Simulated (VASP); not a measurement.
# YTe (P-6m2) in VASP: single point with PBEsol

Aim: the single point of YTe with PBEsol.

Program: VASP 6.6.1. These are calculated values, not measurements. Logs are shortened: lines on timing, memory, paths and dates and some standing lists are left out, and cuts for length are marked.

## (1) The cell of the first run

The structure is hexagonal, space group P-6m2 (No. 187). The conventional cell has a = 3.955 Å, b = 3.955 Å, c = 3.959 Å, α = 90.00°, β = 90.00°, γ = 120.00°. Within 4.0 Å of Y (site symmetry -6m2) lie 6 Te at 3.02 Å and 8 Y at 3.95 to 3.96 Å. Within 4.0 Å of Te (site symmetry -6m2) lie 6 Y at 3.02 Å and 8 Te at 3.95 to 3.96 Å.

## (2) Single point, PBEsol, collinear spin

Contents of INCAR:

```
SYSTEM = YTe
PREC = Accurate ; ENCUT = 520
EDIFF = 1E-6 ; ISMEAR = 0
SIGMA = 0.1 ; LREAL = .FALSE.
LASPH = .TRUE. ; NELM = 150
ALGO = Normal ; ISIF = 2
LWAVE = .FALSE. ; LCHARG = .FALSE.
ISPIN = 2 ; MAGMOM = 0.27 0
LORBIT = 11 ; LMAXMIX = 4
GGA = PS ; NBANDS = 20
```

Contents of KPOINTS:

```
regular mesh
0
G
  12 12 10
  0 0 0
```

Contents of POSCAR:

```
YTe
1.0
    3.9549912297      0.0000000000      0.0000000000
   -1.9774956148      3.4251228767      0.0000000000
    0.0000000000      0.0000000000      3.9588832833
Y Te
1 1
Direct
    0.3333333333      0.6666666667      0.0000000000
    0.6666666667      0.3333333333      0.5000000000
```

Potentials or basis: VASP PAW PBE potentials, release 64 (Y_sv, Te).

Launch:

```bash
$ cat potpaw_PBE.64/Y_sv/POTCAR potpaw_PBE.64/Te/POTCAR > POTCAR
$ mpirun -np 1 vasp_std > vasp.out
```

OUTCAR:

```text
SYSTEM = YTe
   PREC = Accurate
   ENCUT = 520
   EDIFF = 1E-6
   ISMEAR = 0
   LREAL = .FALSE.
   LASPH = .TRUE.
   NELM = 150
   ISIF = 2
   ISPIN = 2
   LORBIT = 11
   GGA = PS

 ion  position               nearest neighbor table
   1  0.333  0.667  0.000-   2 3.02   2 3.02   2 3.02   2 3.02   2 3.02   2 3.02
   2  0.667  0.333  0.500-   1 3.02   1 3.02   1 3.02   1 3.02   1 3.02   1 3.02

  LATTYP: Found a hexagonal cell.
 ALAT       =     3.9549912297
 C/A-ratio  =     1.0009840865

  Lattice vectors:

 A1 = (   3.9549912297,   0.0000000000,   0.0000000000)
 A2 = (  -1.9774956148,   3.4251228767,   0.0000000000)
 A3 = (   0.0000000000,   0.0000000000,   3.9588832833)

Analysis of symmetry for initial positions (statically):
=====================================================================
 Subroutine PRICEL returns:
 Original cell was already a primitive cell.

 Routine SETGRP: Setting up the symmetry group for a
 hexagonal supercell.

 Subroutine GETGRP returns: Found 12 space group operations
 (whereof 12 operations were pure point group operations)
 out of a pool of 24 trial point group operations.

The static configuration has the point symmetry D_3h.

Analysis of symmetry for dynamics (positions and initial velocities):
=====================================================================
 Subroutine PRICEL returns:
 Original cell was already a primitive cell.

 Routine SETGRP: Setting up the symmetry group for a
 hexagonal supercell.

 Subroutine GETGRP returns: Found 12 space group operations
 (whereof 12 operations were pure point group operations)
 out of a pool of 24 trial point group operations.

The dynamic configuration has the point symmetry D_3h.

Analysis of structural, dynamic, and magnetic symmetry:
=====================================================================
 Subroutine PRICEL returns:
 Original cell was already a primitive cell.

 Routine SETGRP: Setting up the symmetry group for a
 hexagonal supercell.

 Subroutine GETGRP returns: Found 12 space group operations
 (whereof 12 operations were pure point group operations)
 out of a pool of 24 trial point group operations.

The overall configuration has the point symmetry D_3h.

 Subroutine INISYM returns: Found 12 space group operations
 (whereof 12 operations are pure point group operations),
 and found     1 'primitive' translations

----------------------------------------------------------------------------------------

                                     Primitive cell

  volume of cell :      53.6283

  direct lattice vectors                    reciprocal lattice vectors
     3.954991230  0.000000000  0.000000000     0.252845061  0.145980164  0.000000000
    -1.977495615  3.425122877  0.000000000     0.000000000  0.291960328  0.000000000
     0.000000000  0.000000000  3.958883283     0.000000000  0.000000000  0.252596485

  length of vectors
     3.954991230  3.954991230  3.958883283     0.291960328  0.291960328  0.252596485

  position of ions in fractional coordinates (direct lattice)
     0.333333333  0.666666667  0.000000000
     0.666666667  0.333333333  0.500000000

  ion indices of the primitive-cell ions
   primitive index   ion index
                 1           1
                 2           2

----------------------------------------------------------------------------------------

 KPOINTS: regular mesh

Automatic generation of k-mesh.
 Grid dimensions read from file:
 generate k-points for:   12   12   10

 Generating k-lattice:

  Cartesian coordinates                     Fractional coordinates (reciprocal lattice)
     0.021070422  0.012165014  0.000000000     0.083333333  0.000000000  0.000000000
     0.000000000  0.024330027  0.000000000     0.000000000  0.083333333  0.000000000
     0.000000000  0.000000000  0.025259648     0.000000000  0.000000000  0.100000000

  Length of vectors
     0.024330027  0.024330027  0.025259648

  Shift w.r.t. Gamma in fractional coordinates (k-lattice)
     0.000000000  0.000000000  0.000000000

 Subroutine IBZKPT returns following result:
 ===========================================

 Found    114 irreducible k-points:

 Following reciprocal coordinates:
            Coordinates               Weight
  0.000000  0.000000  0.000000      1.000000
  0.083333  0.000000  0.000000      6.000000
  0.166667  0.000000  0.000000      6.000000
  0.250000  0.000000  0.000000      6.000000
  0.333333  0.000000  0.000000      6.000000
  0.416667  0.000000  0.000000      6.000000
[... 16 lines left out ...]
  0.250000  0.000000  0.100000     12.000000
  0.333333  0.000000  0.100000     12.000000
 [... further k-points ...]
   k-points           NKPTS =    114   k-points in BZ     NKDIM =    114   number of bands    NBANDS=     20
   number of dos      NEDOS =    301   number of ions     NIONS =      2
   total plane-waves  NPLWV =  27000
   dimension x,y,z NGX =    30 NGY =   30 NGZ =   30
   dimension x,y,z NGXF=    60 NGYF=   60 NGZF=   60
   ions per type =               1   1
   NGX,Y,Z   is equivalent  to a cutoff of  12.61, 12.61, 12.60 a.u.
   NGXF,Y,Z  is equivalent  to a cutoff of  25.22, 25.22, 25.20 a.u.
 SYSTEM =  YTe
   PREC   = accura    normal or accurate (medium, high low for compatibility)
   ISTART =      0    job   : 0-new  1-cont  2-samecut
   ICHARG =      2    charge: 1-file 2-atom 10-const
   ISPIN  =      2    spin polarized calculation?
   LNONCOLLINEAR =      F non collinear calculations
   LSORBIT =      F    spin-orbit coupling
   LASPH  =      T    aspherical Exc in radial PAW
   ENCUT  =  520.0 eV  38.22 Ry    6.18 a.u.   7.35  7.35  7.36*2*pi/ulx,y,z
   NELM   =    150;   NELMIN=  2; NELMDL= -5     # of ELM steps
   EDIFF  = 0.1E-05   stopping-criterion for ELM
   LREAL  =      F    real-space projection
   EDIFFG = 0.1E-04   stopping-criterion for IOM
   NSW    =      0    number of steps for IOM
   IBRION =     -1    ionic relax: 0-MD 1-quasi-New 2-CG
   NFREE  =      0    steps in history (QN), initial steepest desc. (CG)
   ISIF   =      2    stress and relaxation
   ISYM   =      2    0-nonsym 1-usesym 2-fastsym
   POTIM  = 0.5000    time-step for ionic-motion
   TEBEG  =    0.0;   TEEND  =   0.0 temperature during run
   PSTRESS=    0.0 pullay stress
   NELECT =      17.0000    total number of electrons
   NUPDOWN=      -1.0000    fix difference up-down
   EMIN   =  10.00;   EMAX   =-10.00  energy-range for DOS
   EFERMI =   0.00;   METHOD = LEGACY
   ISMEAR =     0;   SIGMA  =   0.10  broadening in eV -4-tet -1-fermi 0-gaus
   EFERMI_NEDOS =   21; number of points for ismear=-14 and -15
   IALGO  =     38    algorithm
   IMIX   =      4    mixing-type and parameters
     AMIX     =   0.40;   BMIX     =  1.00
     AMIX_MAG =   1.60;   BMIX_MAG =  1.00
  volume/ion in A,a.u.               =      26.81       180.95
  Fermi-wavevector in a.u.,A,eV,Ry     =   1.116245  2.109398 16.952911  1.246004
  Thomas-Fermi vector in A             =   2.252858
   LORBIT       =     11    0 simple, 1 ext, 2 COOP (PROOUT), +10 PAW based schemes
   GGA     = PS    functional components
   LHFCALC =     F    Hartree Fock is set to
   AEXX    =    0.0000 exact exchange contribution
   IVDW    =     0    specifies the selected vdW correction
   LEPSILON=     F    determine dielectric tensor
   LRPA    =     F    only Hartree local field effects (RPA)
 spin polarized calculation
 Gauss-broadening in eV      SIGMA  =   0.10
  energy-cutoff  :      520.00
  volume of cell :       53.63
 maximum number of plane-waves:      1497
 NGX is ok and might be reduce to    30
   NGX = 15   NGY = 15   NGZ = 15

 number of electron      17.0000001 magnetization       0.6444016

 Free energy of the ion-electron system (eV)
  ---------------------------------------------------
  ext. energy  EPLUGINS =         0.00000000
  ---------------------------------------------------
  free energy    TOTEN  =       -13.05203849 eV

  energy without entropy =      -13.04669042  energy(sigma->0) =      -13.04936445

 E-fermi :   6.6102     XC(G=0): -10.2567

 val. band max:        6.6063690077   @ k =   0.3333   0.1667   0.0000
 cond. band min:       6.6117842116   @ k =   0.5000   0.0000   0.2000
 fundamental gap:      0.0054152039
 Fermi energy:         6.6102370699

 spin component 1

 k-point     1 :       0.0000    0.0000    0.0000
  band No.  band energies     occupation
      1     -36.1932      1.00000
      2     -16.2249      1.00000
      3     -16.2249      1.00000
      4     -16.2224      1.00000
      5      -6.1972      1.00000
      6       4.4565      1.00000
[... 12 lines left out ...]
     19      17.4266      0.00000
     20      18.1199      0.00000
[... 507 lines left out ...]
 k-point    24 :       0.3333    0.0000    0.1000
  band No.  band energies     occupation
      1     -36.1812      1.00000
      2     -16.4032      1.00000
      3     -16.2624      1.00000
      4     -16.2093      1.00000
      5      -5.2750      1.00000
      6       1.6845      1.00000
[... 12 lines left out ...]
     19      17.9803      0.00000
     20      19.2315      0.00000

 [... further k-points ...]

 spin component 2

 k-point     1 :       0.0000    0.0000    0.0000
  band No.  band energies     occupation
      1     -36.0537      1.00000
      2     -16.0964      1.00000
      3     -16.0260      1.00000
      4     -16.0260      1.00000
      5      -6.1292      1.00000
      6       4.6349      1.00000
[... 12 lines left out ...]
     19      17.6577      0.00000
     20      18.6249      0.00000
[... 507 lines left out ...]
 k-point    24 :       0.3333    0.0000    0.1000
  band No.  band energies     occupation
      1     -36.0424      1.00000
      2     -16.1961      1.00000
      3     -16.0837      1.00000
      4     -16.0615      1.00000
      5      -5.2344      1.00000
      6       1.8628      1.00000
[... 12 lines left out ...]
     19      18.3652      0.00000
     20      19.5334      0.00000

 [... further k-points ...]

------------------------ aborting loop because EDIFF is reached ----------------------------------------

  FORCE on cell =-STRESS in cart. coord.  units (eV):
  Direction    XX          YY          ZZ          XY          YZ          ZX
  --------------------------------------------------------------------------------------
  -------------------------------------------------------------------------------------
  Total        1.3601394      1.3601394      1.3590411      0.0000000      0.0000000     -0.0000000
  in kB       40.6349408     40.6349408     40.6021291      0.0000000      0.0000000     -0.0000000
  external PRESSURE =      40.6240035 kB  Pullay stress =       0.0000000 kB

 VOLUME and BASIS-vectors are now :
 -----------------------------------------------------------------------------
  energy-cutoff  :      520.00
  volume of cell :       53.63
      direct lattice vectors                 reciprocal lattice vectors
     3.954991230  0.000000000  0.000000000     0.252845061  0.145980164  0.000000000
    -1.977495615  3.425122877  0.000000000     0.000000000  0.291960328  0.000000000
     0.000000000  0.000000000  3.958883283     0.000000000  0.000000000  0.252596485

 POSITION                                       TOTAL-FORCE (eV/Angst)
 -----------------------------------------------------------------------------------
     -0.00000      2.28342      0.00000         0.000000     -0.000000      0.000000
      1.97750      1.14171      1.97944        -0.000000      0.000000      0.000000
 -----------------------------------------------------------------------------------
    total drift:                                0.000000     -0.000000     -0.000000

  FREE ENERGIE OF THE ION-ELECTRON SYSTEM (eV)
  ---------------------------------------------------
  free  energy   TOTEN  =       -13.0520384855 eV

  energy  without entropy=      -13.0466904234  energy(sigma->0) =      -13.04936445

 total charge

# of ion       s       p       d       f       tot
--------------------------------------------------
    1        2.166   6.327   1.113   0.038   9.644
    2        1.339   2.158   0.042   0.000   3.538
--------------------------------------------------
tot          3.505   8.485   1.154   0.038  13.182

 magnetization (x)

# of ion       s       p       d       f       tot
--------------------------------------------------
    1        0.018   0.060   0.263   0.002   0.343
    2       -0.003  -0.018   0.014   0.000  -0.006
--------------------------------------------------
tot          0.015   0.042   0.278   0.002   0.336
```

Wall time 3.2 min (1 thread of Intel Xeon Platinum 8488C (Sapphire Rapids), shared host); peak memory 0.35 GiB.

Results:

| Property | Result |
| --- | --- |
| Free energy | -13.0520 eV |
| Pressure | 4.1 GPa |
| Net moment | 0.64 μB per cell |
| Site moments | Y +0.34; Te -0.01 μB |
| Valence electrons inside the program's atomic spheres | Y 9.64; Te 3.54 |

Caveat: the cell stands under pressure; the PAW data sets were made with another functional, which shifts forces and pressure a little; spin-orbit coupling is left out, which moves the levels of the heavy elements.
